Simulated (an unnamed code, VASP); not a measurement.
# Cross-check of CsCdF3 (Pm-3m) between VASP and the unnamed code

Wanted: the spread between two codes on one cell, functional and k mesh. The cell is taken from a series of runs on this material, whose earlier steps may have relaxed, scaled, displaced or heated it; both programs get it as it stands.

Main program and level: unnamed code; plane waves, with VASP 6.6.1 beside it; PBE.

### Step 1. The starting structure

It takes space group Pm-3m (No. 221, cubic). Conventional cell: a = 4.487 Å, b = 4.487 Å, c = 4.487 Å, α = 90.00°, β = 90.00°, γ = 90.00°. Nearest to Cs lie 12 F at 3.17 Å. Nearest to Cd lie 6 F at 2.24 Å. Nearest to F lie 2 Cd at 2.24 Å and 4 Cs at 3.17 Å. Farther neighbours and most contacts between anions are not listed.

### Step 2. The unnamed code: relaxation of cell and atoms, PBE

The unnamed code runs on its default PAW (the set named soft_2) files.

The relaxed volume is the usual yardstick between codes: in a stiff, nearly cubic crystal its relative difference is about their pressure difference at one cell divided by the bulk modulus.

Input file input.yaml:

```yaml
crystal:
  lattice:
    - [4.4868107, 0.0, 0.0]
    - [0.0, 4.4868107, 0.0]
    - [0.0, 0.0, 4.4868107]
  atoms:
    - { symbol: Cs, position: [0.0, 0.0, 0.0] }
    - { symbol: Cd, position: [0.5, 0.5, 0.5] }
    - { symbol: F, position: [0.0, 0.5, 0.5] }
    - { symbol: F, position: [0.5, 0.0, 0.5] }
    - { symbol: F, position: [0.5, 0.5, 0.0] }
basis:
  ecutwfc: 420
  xc_grid: 2
hamiltonian:
  xc: pbe
kpoints:
  mp_grid: { grid: [6, 6, 6] }
scf:
  occupations: { method: fermi_dirac, width: 0.01 }
  max_iter: 150
output:
  forces: true
  stress: true
relax:
  f_tol: 0.01
  max_steps: 60
  cell: {}
checkpoint:
  write: "../pbe.run"
  compress: false
  write_wavefunctions: false
  write_every: 100000
```

Run with:

```sh
$ dft run input.yaml --threads 1 --pin off --max-ram 2355MiB --backend cpu --events-out ev --progress --plain --runs-dir out
```

Numbers of over 12 decimals in the logs are rounded to 6 here.

What it wrote:

```text
Engine: dft, x86_64-unknown-linux-gnu
Pseudopotentials: kind: paw
Pseudopotential: Cs, paw, valence charge 9, recommended cutoff 420 eV (normal), Cs.paw
Pseudopotential: Cd, paw, valence charge 20, recommended cutoff 420 eV (normal), Cd.paw
Pseudopotential: F, paw, valence charge 7, recommended cutoff 420 eV (normal), F.paw
Functional definition: PBE
  parameter kappa = 0.804
  parameter beta = 0.066725
  exchange = pbe_x(kappa = kappa, mu = beta*pi^2/3)
  correlation = pbe_c(beta = beta)
Crystal: 5 atoms, lattice volume = 90.326 Å³
Basis set: ecut = 420 eV, 1791 PW (Γ), exchange–correlation on 60×60×60 points (8 copies of the dense FFT grid, shifted against one another)
Bands: 30, of which v1, the nominal top of the filled ones, is band 25 counted from 1 (24 counted from 0)
Symmetry: 48 space group operations
Space group: Pm-3m (ITA 221), of the structure as read, at distance tolerance 4.5e-5 Å
k-points: 20 of 216
Non-local potential: Cs, projectors of the file, l = 0: 3, l = 1: 2, l = 2: 2, l = 3: 2
Non-local potential: Cd, projectors of the file, l = 0: 3, l = 1: 2, l = 2: 2, l = 3: 1
Non-local potential: F, projectors of the file, l = 0: 2, l = 1: 2, l = 2: 1
PAW form: soft (Blöchl's): semilocal exchange-correlation on the pseudo side does not see the compensation charge
PAW one-centre angular grid: Cs, 194 points (default); XC on 64 Gauss nodes
PAW one-centre angular grid: Cd, 590 points (default); XC on 64 Gauss nodes
PAW one-centre angular grid: F, 110 points (default); XC on 64 Gauss nodes
Initial density: superposition of atomic densities (neutral atoms: chi_scale 0, normalization atom), corrected by the library's trained network
Initial wavefunctions: pseudopotential atomic-orbital guess
Functional: x = pbe(κ = 0.804, μ = 0.219515), c = pbe(β = 0.066725)
SCF iter   1: F=—  HF=-16354.187592 eV  |F-HF|=—  |Δ(HF+E_count)|=         —  Δρ=6.80e-4  dr2=2.41e-4  ethr=1.77e-3  ⟨swp⟩=6.5  Hψ=2544  notcnv=0
preconditioner: auto → Resta (q_TF=auto, 2.472 Å⁻¹)  ε∞=3.9  [insulator: Δε(μ)=3.372 eV  Ē_g=14.893 eV  σ=0.010 eV  W_gap=1.00  n_scr=26 (ndim 8)  ℏωp=25.3 eV  f_vac=0.048  D(μ)=0.00/eV (n_scr^D=0)  ε∞_Penn≈3.9]
SCF iter   2: F=—  HF=-16354.189734 eV  |F-HF|=—  |Δ(HF+E_count)|=   2.14e-3  Δρ=4.55e-4  dr2=1.48e-4  ethr=4.81e-7  ⟨swp⟩=3.0  Hψ=1466  notcnv=0  defer=20
SCF iter   3: F=—  HF=-16354.189782 eV  |F-HF|=—  |Δ(HF+E_count)|=   4.75e-5  Δρ=1.84e-4  dr2=2.91e-5  ethr=2.97e-7  ⟨swp⟩=2.0  Hψ=744  notcnv=0  defer=20
SCF iter   4: F=—  HF=-16354.189548 eV  |F-HF|=—  |Δ(HF+E_count)|=   2.34e-4  Δρ=1.03e-4  dr2=6.39e-6  ethr=5.82e-8  ⟨swp⟩=2.0  Hψ=1071  notcnv=0  defer=20
SCF iter   5: F=—  HF=-16354.189548 eV  |F-HF|=—  |Δ(HF+E_count)|=   2.83e-7  Δρ=1.68e-5  dr2=3.20e-7  ethr=1.28e-8  ⟨swp⟩=2.1  Hψ=872  notcnv=0  defer=20
SCF iter   6: F=-16354.189548 eV  HF=-16354.189548 eV  |F-HF|=2.11e-9  |Δ(HF+E_count)|=   9.27e-8  Δρ=4.23e-6  dr2=1.51e-8  ethr=2.00e-10  ⟨swp⟩=4.0  Hψ=2012  notcnv=0
SCF 1 converged in 6 iterations: F = -16354.189548 eV  dr2 = 1.51e-8
  greatest PAW one-centre occupation: 1.000 electrons in one spin orbital (limit 2), on the Cd atom at site 1 (counted from 0), in its partial waves of l = 1
relax step   1: F+E_penalty+E_count = -16354.18954767 eV  Δ(F+E_penalty+E_count) = +0.000e0 eV  max|allowed force component| = 1.049e-27 eV/Å  Δτ_max = 0.0000 Å  P = +2.638 GPa  Ω = 90.326 Å³  (6 SCF iters, dr2 threshold 1.00e-7 eV, accepted)
[...]
relax step   3: F+E_penalty+E_count = -16354.20947465 eV  Δ(F+E_penalty+E_count) = -5.468e-4 eV  max|allowed force component| = 9.887e-30 eV/Å  Δτ_max = 0.0000 Å  P = -0.006 GPa  Ω = 94.020 Å³  energy of the carried Pulay correction = -9.479e-3 eV  (5 SCF iters, dr2 threshold 4.09e-8 eV, accepted)
[...]
relax step   4: F+E_penalty+E_count = -16354.22201870 eV  Δ(F+E_penalty+E_count) = -1.254e-2 eV  max|allowed force component| = 4.528e-29 eV/Å  Δτ_max = 0.0000 Å  P = +0.244 GPa  Ω = 94.020 Å³  stress off target by 2.44e-1 GPa  SCF on the basis re-selected at this cell (its energy is not comparable with the rows above)  (7 SCF iters)
[...]
relax step   5: F+E_penalty+E_count = -16354.22139264 eV  Δ(F+E_penalty+E_count) = +6.261e-4 eV  max|allowed force component| = 8.888e-30 eV/Å  Δτ_max = 0.0000 Å  P = +0.023 GPa  Ω = 94.393 Å³  energy of the carried Pulay correction = -9.355e-4 eV  (5 SCF iters, dr2 threshold 1.49e-7 eV, accepted)
[...]
relax step   6: F+E_penalty+E_count = -16354.22212830 eV  Δ(F+E_penalty+E_count) = -7.357e-4 eV  max|allowed force component| = 6.928e-29 eV/Å  Δτ_max = 0.0000 Å  P = +0.031 GPa  Ω = 94.393 Å³  stress off target by 3.11e-2 GPa  SCF on the basis re-selected at this cell (its energy is not comparable with the rows above)  (6 SCF iters)
basis re-selected at this cell: Δ(F+E_penalty+E_count) = -7.357e-4 eV, ΔP = +0.008 GPa vs the last step (what re-selecting the basis moved, of the pressure what is left beyond the Pulay correction that the steps carried, after the strain that the cell walked since its last selection, with what the two solves' SCF thresholds leave and, on support functions, any second-order correction that the steps lacked; it is no m [...]
SCF converged after 6 iterations
Free energy (F): -16354.222128 eV
Harris-Foulkes:  -16354.222128 eV  (|F-HF|=1.09e-11)
Internal energy: -16354.222128 eV  (E = F + TS)
E sigma→0 (E₀):  -16354.222128 eV
Fermi energy:    5.846134 eV
--- Per-component energies (eV) ---
  E_band       = -612.007677
  E_kinetic    = 1266.407019
  E_local      = -6337.935176  (includes V_loc(G=0)·N_el)
  E_nonlocal   = 287.164364
  E_hartree    = 2795.333363
  E_xc         = -590.442760
  E_vxc        = -654.744236  (∫ρ·V_xc dr)
  E_paw        = -9754.258504  (= ΣΔE_a)
  E_vpaw       = -763.572761  (= ΣTr[D̂ρ^β])
  E_aug_tail   = 0.006197  (compensation charges beyond the density's cutoff)
  E_ewald      = -4020.496631
  E_smearing   = -0.000000  (= −TS)
  E_closure    = 0.000000  (closes the sum)
  Σ components = -16354.222128   (vs F -16354.222128, Δ=0.00e0)
--- Forces (eV/Å), atoms counted from 1 ---
  atom   1  Cs    -0.00000000     0.00000000    -0.00000000
  atom   2  Cd     0.00000000     0.00000000     0.00000000
  atom   3  F      0.00000000     0.00000000    -0.00000000
  atom   4  F     -0.00000000    -0.00000000     0.00000000
  atom   5  F     -0.00000000    -0.00000000     0.00000000
  max |Σ_I F_I| component: 7.44e-29 eV/Å
--- Stress (GPa, compression-positive) ---
        0.031071       0.000000       0.000000
        0.000000       0.031071       0.000000
        0.000000       0.000000       0.031071
  P = ⅓ Tr σ = 0.0311 GPa (0.311 kbar)
--- Relaxed structure (4 steps of the walk, 4 accepted, 2 SCFs on fresh bases) ---
  F+E_penalty+E_count = -16354.22212830 eV   max|allowed force component| = 6.928e-29 eV/Å   (the final SCF, on the basis selected at the relaxed cell)
  cell:  # Å, volume = 94.3927 Å³
    - [4.553159, 0, 0]
    - [0, 4.553159, 0.0]
    - [0, 0.0, 4.553159]
  atoms:
    - { symbol: Cs, position: [0, 0, 0] }
    - { symbol: Cd, position: [0.5, 0.5, 0.5] }
    - { symbol: F, position: [0, 0.5, 0.5] }
    - { symbol: F, position: [0.5, 0, 0.5] }
    - { symbol: F, position: [0.5, 0.5, 0] }
```

Run time: 8.2 s. Hardware: 1 thread of Intel Xeon 6975P-C (Granite Rapids), shared host; peak memory 0.45 GiB.

### Step 3. VASP: relaxation of cell and atoms, PBE

The same cell, functional, mesh and smearing now go to VASP, with its own data sets.

Lines of VASP's logs that name or quote its potential files are left out.

Input file INCAR:

```
SYSTEM = CsCdF3
PREC = Accurate ; ENCUT = 600
EDIFF = 1E-7 ; ISMEAR = -1
SIGMA = 0.01 ; LREAL = .False.
LASPH = .True. ; NELM = 60
ALGO = Normal ; ISIF = 3
LWAVE = .False. ; LCHARG = .False.
GGA = PE ; IBRION = 2
NSW = 80 ; EDIFFG = -0.01
```

Input file POSCAR:

```
CsCdF3
1.0
    4.4868107000      0.0000000000      0.0000000000
    0.0000000000      4.4868107000      0.0000000000
    0.0000000000      0.0000000000      4.4868107000
Cs Cd F
1 1 3
Direct
    0.0000000000      0.0000000000      0.0000000000
    0.5000000000      0.5000000000      0.5000000000
    0.0000000000      0.5000000000      0.5000000000
    0.5000000000      0.0000000000      0.5000000000
    0.5000000000      0.5000000000      0.0000000000
```

Input file KPOINTS:

```
Automatic mesh
0
Gamma
  6 6 6
  0 0 0
```

PAW data sets: Cs_sv, Cd and F (PBE family, release 64).

Run with:

```sh
$ mpirun -np 1 vasp_std > vasp.out
```

What it wrote:

```text
[banner, memory and clock lines left out]
POSCAR found type information on POSCAR CsCdF
 POSCAR found :  3 types and       5 ions
 LDA part: xc-table for (Slater+PW92), standard interpolation
 POSCAR, INCAR and KPOINTS ok, starting setup
 FFT: planning ... GRIDC
 FFT: planning ... GRID_SOFT
 FFT: planning ... GRID
 WAVECAR not read
 entering main loop
N       E                     dE             d eps       ncg     rms          rms(c)
DAV:   1     0.362470569799E+03    0.36247E+03   -0.25400E+04  1000   0.181E+03
DAV:   2    -0.142059694659E+00   -0.36261E+03   -0.35634E+03  1214   0.396E+02
DAV:   3    -0.219189632775E+02   -0.21777E+02   -0.21739E+02  1131   0.104E+02
DAV:   4    -0.220990854129E+02   -0.18012E+00   -0.18001E+00  1221   0.103E+01
DAV:   5    -0.221003180633E+02   -0.12327E-02   -0.12324E-02  1178   0.778E-01    0.119E+01
DAV:   6    -0.192016614429E+02    0.28987E+01   -0.12117E+01  1363   0.468E+01    0.825E+00
DAV:   7    -0.192738694346E+02   -0.72208E-01   -0.17056E+00  1023   0.102E+01    0.524E+00
DAV:   8    -0.192591390239E+02    0.14730E-01   -0.48597E-01  1085   0.595E+00    0.127E+00
DAV:   9    -0.192281854302E+02    0.30954E-01   -0.16630E-01  1060   0.349E+00    0.178E-01
DAV:  10    -0.192295364419E+02   -0.13510E-02   -0.11747E-02  1129   0.996E-01    0.158E-01
DAV:  11    -0.192297365677E+02   -0.20013E-03   -0.27170E-04  1141   0.194E-01    0.818E-02
DAV:  12    -0.192298511105E+02   -0.11454E-03   -0.50308E-04  1054   0.195E-01    0.113E-02
DAV:  13    -0.192298535192E+02   -0.24087E-05   -0.40128E-05  1135   0.520E-02    0.641E-03
DAV:  14    -0.192298528968E+02    0.62248E-06   -0.13759E-06  1135   0.979E-03    0.250E-03
DAV:  15    -0.192298526714E+02    0.22536E-06   -0.15040E-07   875   0.548E-03    0.648E-04
DAV:  16    -0.192298527125E+02   -0.41132E-07   -0.57459E-08   593   0.186E-03
   1 F= -.19229853E+02 E0= -.19229853E+02  d E =-.192299E+02
       N       E                     dE             d eps       ncg     rms          rms(c)
DAV:   1    -0.202141210552E+02   -0.98427E+00   -0.19829E+01  1008   0.440E+01    0.750E+00
DAV:   2    -0.193496268968E+02    0.86449E+00   -0.36623E+00  1005   0.153E+01    0.162E+00
DAV:   3    -0.192842875867E+02    0.65339E-01   -0.16739E-01  1017   0.538E+00    0.176E+00
DAV:   4    -0.192725221635E+02    0.11765E-01   -0.24484E-02  1127   0.136E+00    0.120E+00
DAV:   5    -0.192688734302E+02    0.36487E-02   -0.73270E-03  1121   0.691E-01    0.972E-02
DAV:   6    -0.192686848305E+02    0.18860E-03   -0.10037E-03  1266   0.427E-01    0.432E-02
DAV:   7    -0.192686842616E+02    0.56890E-06   -0.14280E-04  1154   0.167E-01    0.182E-02
DAV:   8    -0.192686863263E+02   -0.20647E-05   -0.54889E-05  1065   0.686E-02    0.684E-03
DAV:   9    -0.192686877180E+02   -0.13917E-05   -0.32541E-06  1099   0.123E-02    0.615E-03
DAV:  10    -0.192686872002E+02    0.51782E-06   -0.12000E-06  1073   0.145E-02    0.199E-03
DAV:  11    -0.192686869834E+02    0.21673E-06   -0.18627E-07   901   0.395E-03    0.498E-04
DAV:  12    -0.192686870123E+02   -0.28880E-07   -0.24460E-08   514   0.240E-03
   2 F= -.19268687E+02 E0= -.19268687E+02  d E =-.388343E-01
[... lines that VASP prints between these steps are left out, but for these:]
 reached required accuracy - stopping structural energy minimisation
```

(Part 1 of 2 ends here.)

[Lines on the potential files, build, host, timing and source positions are cut from VASP's logs without a mark.]

[Logs are printed without paths, hosts, clocks, repeated set-up lines and the standing remarks that a program may print on its own settings, such as how far it seeks lower states.]

[Hosts, paths, dates, database ids (printed as entryN), source tags and the programs' standing remarks are cut or masked in the printed files.]

[VASP runs that did not converge can be left out without a line of their own.]
